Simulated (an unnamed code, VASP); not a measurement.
# CoSi2 in two plane-wave programs

Aim: how closely do two programs agree when they are given the same cell, functional and k mesh? The cell is taken from a series of runs on this material, whose earlier steps may have relaxed, scaled, displaced or heated it; both programs get it as it stands.

Main program and level: unnamed code; plane waves, with VASP 6.6.1 beside it; PBEsol.

## 1. Starting point

Symmetry: I4/mmm, No. 139, tetragonal system. Conventional cell: a = 3.907 Å, b = 3.907 Å, c = 5.096 Å, α = 90.00°, β = 90.00°, γ = 90.00°. Nearest to Si lie 4 Co at 2.33 Å and 2 Si at 2.55 Å. Nearest to Co lie 8 Si at 2.33 Å. Farther neighbours are not listed.

## 2. VASP: zone-centre phonons, PBEsol

Second derivatives magnify differences that forces hide, and they need a tight electronic threshold.

Lines of VASP's logs that name or quote its potential files are left out.

INCAR reads:

```
SYSTEM = CoSi2
PREC = Accurate
ENCUT = 600
EDIFF = 1E-08
NELM = 120
ISMEAR = 1
SIGMA = 0.2
LREAL = .FALSE.
ALGO = Normal
GGA = PS
NBANDS = 14
LASPH = .TRUE.
LORBIT = 11
LWAVE = .FALSE.
LCHARG = .FALSE.
ISIF = 2
IBRION = 8
GGA_COMPAT = .FALSE.
KPAR = 2
```

POSCAR reads:

```
CoSi2
1.0
    0.0000000000      2.7625260247      2.5482110037
    2.7625260247      0.0000000000      2.5482110037
    2.7625260247      2.7625260247      0.0000000000
Si Co
2 1
Direct
    0.2500000000      0.2500000000      0.2500000000
    0.7500000000      0.7500000000      0.7500000000
    0.0000000000      0.0000000000      0.0000000000
```

KPOINTS reads:

```
Automatic mesh
0
Gamma
16 16 16
0 0 0
```

The projector-augmented-wave data sets are Si and Co (PBE family, release 64).

Started as:

```bash
> mpirun -np 2 vasp_std
```

Numbers of over 12 decimals in the logs are rounded to 6 here.

Output:

```text
[banner, memory and clock lines left out]
running    2 mpi-ranks, on    1 nodes
 distrk:  each k-point on    1 cores,    2 groups
 distr:  one band on    1 cores,    1 groups

 POSCAR found type information on POSCAR SiCo
 POSCAR found :  2 types and       3 ions
|                                                                             |
|               ----> ADVICE to this user running VASP <----                  |
|                                                                             |
|     You enforced a specific xc type in the INCAR file but a different       |
|     [... a line on the potential file left out ...]
|     I HOPE YOU KNOW WHAT YOU ARE DOING!                                     |
|                                                                             |

 LDA part: xc-table for (Slater+PW92), standard interpolation
 POSCAR, INCAR and KPOINTS ok, starting setup
 FFT: planning ... GRIDC
 FFT: planning ... GRID_SOFT
 FFT: planning ... GRID
 WAVECAR not read
 entering main loop
       N       E                     dE             d eps       ncg     rms          rms(c)
DAV:   1     0.691319696804E+02    0.69132E+02   -0.76178E+03  9780   0.130E+03
DAV:   2    -0.184273722401E+02   -0.87559E+02   -0.79733E+02 10132   0.239E+02
DAV:   3    -0.224829945374E+02   -0.40556E+01   -0.39313E+01 12944   0.579E+01
DAV:   4    -0.225661198356E+02   -0.83125E-01   -0.82955E-01 11526   0.765E+00
DAV:   5    -0.225686773013E+02   -0.25575E-02   -0.25572E-02 13262   0.144E+00    0.151E+01
DAV:   6    -0.269246174979E+02   -0.43559E+01   -0.34958E+01 10918   0.128E+02    0.196E+01
DAV:   7    -0.209173888139E+02    0.60072E+01   -0.15253E+01 12338   0.995E+01    0.337E+00
DAV:   8    -0.209394328293E+02   -0.22044E-01   -0.11676E+00 12202   0.854E+00    0.204E+00
DAV:   9    -0.208970201752E+02    0.42413E-01   -0.11950E-01 11858   0.675E+00    0.507E-01
DAV:  10    -0.208962934988E+02    0.72668E-03   -0.89392E-03 14052   0.158E+00    0.153E-01
DAV:  11    -0.208960180338E+02    0.27546E-03   -0.10332E-03 13892   0.623E-01    0.503E-02
DAV:  12    -0.208960354165E+02   -0.17383E-04   -0.74040E-05 13846   0.787E-02    0.231E-02
DAV:  13    -0.208960309180E+02    0.44985E-05   -0.77016E-06 15096   0.436E-02    0.732E-03
DAV:  14    -0.208960307673E+02    0.15064E-06   -0.15965E-06 15432   0.161E-02    0.290E-03
DAV:  15    -0.208960308540E+02   -0.86647E-07   -0.11011E-07 15186   0.537E-03    0.878E-04
DAV:  16    -0.208960308744E+02   -0.20452E-07   -0.10847E-08  7022   0.174E-03    0.343E-04
DAV:  17    -0.208960308821E+02   -0.76052E-08   -0.58796E-09  6128   0.559E-04
   1 F= -.20896031E+02 E0= -.20896260E+02  d E =0.688811E-03
 Linear response reoptimize wavefunctions to high precision
DAV:   1    -0.208960308829E+02   -0.84788E-09   -0.52300E-10  7118   0.295E-04
DAV:   2    -0.208960308829E+02   -0.90949E-12   -0.85660E-11  5948   0.870E-05
 Linear response DOF=           4
 Linear response progress:
  Degree of freedom:   1/  4
       N       E                     dE             d eps       ncg     rms          rms(c)
RMM:   1    -0.205068731700E-01   -0.20507E-01    0.22469E-02 76499   0.127E+00
RMM:   2    -0.177260106830E-01    0.27809E-02   -0.10109E-03 43241   0.572E-01    0.917E-02
RMM:   3    -0.179171735037E-01   -0.19116E-03   -0.52709E-04 50717   0.173E-01    0.496E-02
RMM:   4    -0.181006862297E-01   -0.18351E-03   -0.81227E-05 47588   0.707E-02    0.828E-03
RMM:   5    -0.180890012925E-01    0.11685E-04   -0.67715E-06 52922   0.205E-02    0.544E-03
RMM:   6    -0.180635586872E-01    0.25443E-04   -0.14272E-06 51756   0.948E-03    0.177E-03
RMM:   7    -0.180687448536E-01   -0.51862E-05   -0.16782E-07 46533   0.465E-03    0.825E-04
RMM:   8    -0.180752657492E-01   -0.65209E-05   -0.13060E-07 50607   0.247E-03    0.409E-04
RMM:   9    -0.180740963727E-01    0.11694E-05   -0.10498E-08 54319   0.741E-04    0.778E-05
RMM:  10    -0.180741722896E-01   -0.75917E-07   -0.17082E-09 57331   0.234E-04    0.268E-05
RMM:  11    -0.180741598481E-01    0.12442E-07    0.18800E-09 55445   0.705E-05    0.137E-05
RMM:  12    -0.180741329547E-01    0.26893E-07    0.13521E-09 58484   0.303E-05    0.245E-06
RMM:  13    -0.180741171016E-01    0.15853E-07    0.16456E-09 56600   0.124E-05    0.144E-06
RMM:  14    -0.180741201451E-01   -0.30434E-08    0.43341E-10 47895   0.827E-06    0.313E-07
 first order change of Fermi-energy  -0.28539E-04
 force on displaced ion       1 direction 1 :  -6.891   0.000  -0.000
 Linear response progress:
  Degree of freedom:   2/  4
       N       E                     dE             d eps       ncg     rms          rms(c)
RMM:   1    -0.201779147650E-01   -0.20178E-01    0.41833E-02 43621   0.127E+00
RMM:   2    -0.180590066093E-01    0.21189E-02   -0.88206E-04 24559   0.543E-01    0.107E-01
RMM:   3    -0.182618428903E-01   -0.20284E-03   -0.50312E-04 28397   0.167E-01    0.552E-02
RMM:   4    -0.184757131988E-01   -0.21387E-03   -0.95071E-05 27282   0.711E-02    0.985E-03
RMM:   5    -0.184627451117E-01    0.12968E-04   -0.75728E-06 29566   0.213E-02    0.549E-03
RMM:   6    -0.184532564736E-01    0.94886E-05   -0.16314E-06 24695   0.154E-02    0.581E-03
RMM:   7    -0.184514113864E-01    0.18451E-05   -0.44469E-07 23300   0.105E-02    0.676E-04
RMM:   8    -0.184575861169E-01   -0.61747E-05   -0.10270E-07 29576   0.247E-03    0.508E-04
RMM:   9    -0.184565545028E-01    0.10316E-05   -0.11109E-08 29728   0.888E-04    0.126E-04
RMM:  10    -0.184559850441E-01    0.56946E-06   -0.51216E-10 31826   0.349E-04    0.571E-05
RMM:  11    -0.184560721408E-01   -0.87097E-07    0.11996E-10 29012   0.128E-04    0.125E-05
RMM:  12    -0.184560557635E-01    0.16377E-07   -0.38908E-10 32881   0.429E-05    0.103E-05
RMM:  13    -0.184560641563E-01   -0.83928E-08   -0.38762E-10 28835   0.202E-05    0.145E-06
 first order change of Fermi-energy  -0.20373E-03
 force on displaced ion       1 direction 3 :  -0.000  -0.000 -10.654
 Linear response progress:
  Degree of freedom:   3/  4
       N       E                     dE             d eps       ncg     rms          rms(c)
RMM:   1    -0.175734936728E+00   -0.17573E+00   -0.13650E-01 28573   0.267E+00
RMM:   2    -0.171766488655E+00    0.39684E-02   -0.30901E-03 24722   0.735E-01    0.189E-01
RMM:   3    -0.171699686067E+00    0.66803E-04   -0.58027E-04 26971   0.178E-01    0.110E-01
RMM:   4    -0.172248550791E+00   -0.54886E-03   -0.33841E-04 28657   0.128E-01    0.104E-02
RMM:   5    -0.172233289469E+00    0.15261E-04   -0.16475E-05 28882   0.347E-02    0.522E-03
RMM:   6    -0.172228373791E+00    0.49157E-05   -0.13638E-06 26512   0.120E-02    0.440E-03
RMM:   7    -0.172212330156E+00    0.16044E-04   -0.41572E-07 27159   0.764E-03    0.989E-04
RMM:   8    -0.172202603810E+00    0.97263E-05   -0.73069E-08 29844   0.196E-03    0.430E-04
RMM:   9    -0.172197872995E+00    0.47308E-05   -0.39641E-09 27474   0.725E-04    0.746E-05
RMM:  10    -0.172197810271E+00    0.62724E-07   -0.77083E-10 30031   0.222E-04    0.292E-05
RMM:  11    -0.172197813635E+00   -0.33641E-08   -0.36088E-10 30371   0.925E-05    0.106E-05
 first order change of Fermi-energy   0.24151E-03
 force on displaced ion       3 direction 1 : -10.662   0.000   0.000
 Linear response progress:
  Degree of freedom:   4/  4
       N       E                     dE             d eps       ncg     rms          rms(c)
RMM:   1    -0.175052925807E+00   -0.17505E+00   -0.12942E-01 16097   0.264E+00
RMM:   2    -0.172206773211E+00    0.28462E-02   -0.27744E-03 13980   0.688E-01    0.187E-01
RMM:   3    -0.172153373512E+00    0.53400E-04   -0.47025E-04 15299   0.162E-01    0.110E-01
RMM:   4    -0.172779607098E+00   -0.62623E-03   -0.35841E-04 15985   0.133E-01    0.782E-03
RMM:   5    -0.172735492819E+00    0.44114E-04   -0.12387E-05 16186   0.319E-02    0.484E-03
RMM:   6    -0.172715560848E+00    0.19932E-04   -0.10117E-06 15699   0.952E-03    0.352E-03
RMM:   7    -0.172699763792E+00    0.15797E-04   -0.25851E-07 13654   0.669E-03    0.891E-04
RMM:   8    -0.172689790912E+00    0.99729E-05   -0.64022E-08 16605   0.191E-03    0.353E-04
RMM:   9    -0.172686055357E+00    0.37356E-05   -0.10448E-08 14013   0.105E-03    0.241E-04
RMM:  10    -0.172685784265E+00    0.27109E-06   -0.92021E-10 14139   0.536E-04    0.384E-05
RMM:  11    -0.172685724987E+00    0.59278E-07   -0.11105E-09 16945   0.180E-04    0.129E-05
RMM:  12    -0.172685767753E+00   -0.42766E-07   -0.78856E-10 17316   0.564E-05    0.633E-06
RMM:  13    -0.172685717263E+00    0.50490E-07   -0.89887E-10 17917   0.283E-05    0.978E-07
RMM:  14    -0.172685722078E+00   -0.48149E-08   -0.68798E-10 17556   0.180E-05    0.777E-07
 first order change of Fermi-energy   0.13082E-03
 force on displaced ion       3 direction 3 :   0.000   0.000 -10.978
 Linear response finished
```

Parts of OUTCAR (step 2):

```text
ion  position               nearest neighbor table
   1  0.250  0.250  0.250-   3 2.33   3 2.33   3 2.33   3 2.33   2 2.55   2 2.55   2 2.76   2 2.76
                             2 2.76   2 2.76
   2  0.750  0.750  0.750-   3 2.33   3 2.33   3 2.33   3 2.33   1 2.55   1 2.55   1 2.76   1 2.76
                             1 2.76   1 2.76
   3  0.000  0.000  0.000-   2 2.33   2 2.33   1 2.33   2 2.33   1 2.33   1 2.33   2 2.33   1 2.33

  LATTYP: Found a body centered tetragonal cell.
 ALAT       =     3.9068017705
 C/A-ratio  =     1.3044997691

 Subroutine GETGRP returns: Found 16 space group operations
 (whereof 16 operations were pure point group operations)

The static configuration has the point symmetry D_4h.

 Found    349 irreducible k-points:

   k-points           NKPTS =    349   k-points in BZ     NKDIM =    349   number of bands    NBANDS=     14

   dimension x,y,z NGX =    30 NGY =   30 NGZ =   32
   dimension x,y,z NGXF=    60 NGYF=   60 NGZF=   64

   ENCUT  =  600.0 eV  44.10 Ry    6.64 a.u.   7.51  7.51  7.80*2*pi/ulx,y,z

   NELECT =      17.0000    total number of electrons

 k-points in reciprocal lattice and weights: Automatic mesh
   0.00000000  0.00000000  0.00000000       0.000
   0.06250000  0.00000000  0.00000000       0.002
   0.12500000  0.00000000  0.00000000       0.002
   0.18750000  0.00000000  0.00000000       0.002
   0.25000000  0.00000000  0.00000000       0.002
   0.31250000  0.00000000  0.00000000       0.002
   0.37500000  0.00000000  0.00000000       0.002
   0.43750000  0.00000000  0.00000000       0.002
   0.50000000  0.00000000  0.00000000       0.001
[...]
-0.31250000  0.18750000  0.50000000       0.001
  -0.25000000  0.25000000  0.50000000       0.000

 average (electrostatic) potential at core
       1 -79.3888       2 -79.3888       3 -78.2292

  Total       -2.2293358     -2.2293358      0.0125998      0.0000000     -0.0000000      0.0000000
  in kB      -91.8349371    -91.8349371      0.5190343      0.0000000     -0.0000000      0.0000000
  external PRESSURE =     -61.0502800 kB  Pullay stress =       0.0000000 kB

  energy-cutoff  :      600.00
  volume of cell :       38.89
      direct lattice vectors                 reciprocal lattice vectors
     0.000000000  2.762526025  2.548211004    -0.180993770  0.180993770  0.196216090
     2.762526025  0.000000000  2.548211004     0.180993770 -0.180993770  0.196216090
     2.762526025  2.762526025  0.000000000     0.180993770  0.180993770 -0.196216090

 POSITION                                       TOTAL-FORCE (eV/Angst)
 -----------------------------------------------------------------------------------
      1.38126      1.38126      1.27411        -0.000000     -0.000000     -0.000000
      4.14379      4.14379      3.82232         0.000000      0.000000      0.000000
      0.00000      0.00000      0.00000         0.000000     -0.000000      0.000000
 -----------------------------------------------------------------------------------
    total drift:                                0.000000     -0.000000     -0.000000

 Eigenvectors and eigenvalues of the dynamical matrix
 ----------------------------------------------------

   1 f  =   11.734765 THz    73.731703 2PiTHz  391.429626 cm-1    48.531067 meV
             X         Y         Z           dx          dy          dz
      1.381263  1.381263  1.274106     0.000000    0.000000   -0.707107
      4.143789  4.143789  3.822317     0.000000   -0.000000    0.707107
      0.000000  0.000000  0.000000    -0.000000   -0.000000    0.000000

   2 f  =    9.656621 THz    60.674342 2PiTHz  322.110217 cm-1    39.936559 meV
             X         Y         Z           dx          dy          dz
      1.381263  1.381263  1.274106    -0.000000   -0.000000   -0.505856
      4.143789  4.143789  3.822317    -0.000000   -0.000000   -0.505856
      0.000000  0.000000  0.000000     0.000000    0.000000    0.698727

   3 f  =    9.516804 THz    59.795842 2PiTHz  317.446405 cm-1    39.358320 meV
             X         Y         Z           dx          dy          dz
      1.381263  1.381263  1.274106    -0.498530   -0.085840   -0.000000
      4.143789  4.143789  3.822317    -0.498530   -0.085840    0.000000
      0.000000  0.000000  0.000000     0.688579    0.118563   -0.000000

   4 f  =    9.516804 THz    59.795842 2PiTHz  317.446405 cm-1    39.358320 meV
             X         Y         Z           dx          dy          dz
      1.381263  1.381263  1.274106    -0.085840    0.498530   -0.000000
      4.143789  4.143789  3.822317    -0.085840    0.498530   -0.000000
      0.000000  0.000000  0.000000     0.118563   -0.688579    0.000000

   5 f  =    8.578181 THz    53.898299 2PiTHz  286.137310 cm-1    35.476489 meV
             X         Y         Z           dx          dy          dz
      1.381263  1.381263  1.274106     0.707106   -0.000674    0.000000
      4.143789  4.143789  3.822317    -0.707106    0.000674   -0.000000
      0.000000  0.000000  0.000000    -0.000000   -0.000000    0.000000

   6 f  =    8.578181 THz    53.898299 2PiTHz  286.137310 cm-1    35.476489 meV
             X         Y         Z           dx          dy          dz
      1.381263  1.381263  1.274106     0.000674    0.707106    0.000000
      4.143789  4.143789  3.822317    -0.000674   -0.707106   -0.000000
      0.000000  0.000000  0.000000     0.000000   -0.000000    0.000000

   7 f/i=    0.001910 THz     0.012001 2PiTHz    0.063714 cm-1     0.007899 meV
             X         Y         Z           dx          dy          dz
      1.381263  1.381263  1.274106     0.107555   -0.482215    0.000000
      4.143789  4.143789  3.822317     0.107555   -0.482215    0.000000
      0.000000  0.000000  0.000000     0.155739   -0.698246    0.000000

   8 f/i=    0.001910 THz     0.012001 2PiTHz    0.063714 cm-1     0.007899 meV
             X         Y         Z           dx          dy          dz
      1.381263  1.381263  1.274106     0.482215    0.107555   -0.000000
      4.143789  4.143789  3.822317     0.482215    0.107555   -0.000000
      0.000000  0.000000  0.000000     0.698246    0.155739   -0.000000

   9 f/i=    0.002144 THz     0.013471 2PiTHz    0.071514 cm-1     0.008867 meV
             X         Y         Z           dx          dy          dz
      1.381263  1.381263  1.274106     0.000000    0.000000    0.494075
      4.143789  4.143789  3.822317     0.000000    0.000000    0.494075
      0.000000  0.000000  0.000000     0.000000    0.000000    0.715388

 ELASTIC MODULI CONTR FROM IONIC RELAXATION (kBar)
 Direction    XX          YY          ZZ          XY          YZ          ZX
 --------------------------------------------------------------------------------
 XX           0.0000      0.0000      0.0000      0.0000      0.0000      0.0000
 YY           0.0000      0.0000      0.0000      0.0000      0.0000      0.0000
 ZZ           0.0000      0.0000      0.0000      0.0000      0.0000      0.0000
 XY           0.0000      0.0000      0.0000   -263.9967     -0.0000      0.0000
 YZ           0.0000      0.0000      0.0000     -0.0000   -643.6723     -0.0000
 ZX           0.0000      0.0000      0.0000      0.0000     -0.0000   -650.6166
 --------------------------------------------------------------------------------
```

[end of part 1 of 2]

[Lines on the potential files, build, host, timing and source positions are cut from VASP's logs without a mark.]

[Logs are printed without paths, hosts, clocks, repeated set-up lines and the standing remarks that a program may print on its own settings, such as how far it seeks lower states.]

[Hosts, paths, dates, database ids (printed as entryN), source tags and the programs' standing remarks are cut or masked in the printed files.]

[VASP runs that did not converge can be left out without a line of their own.]
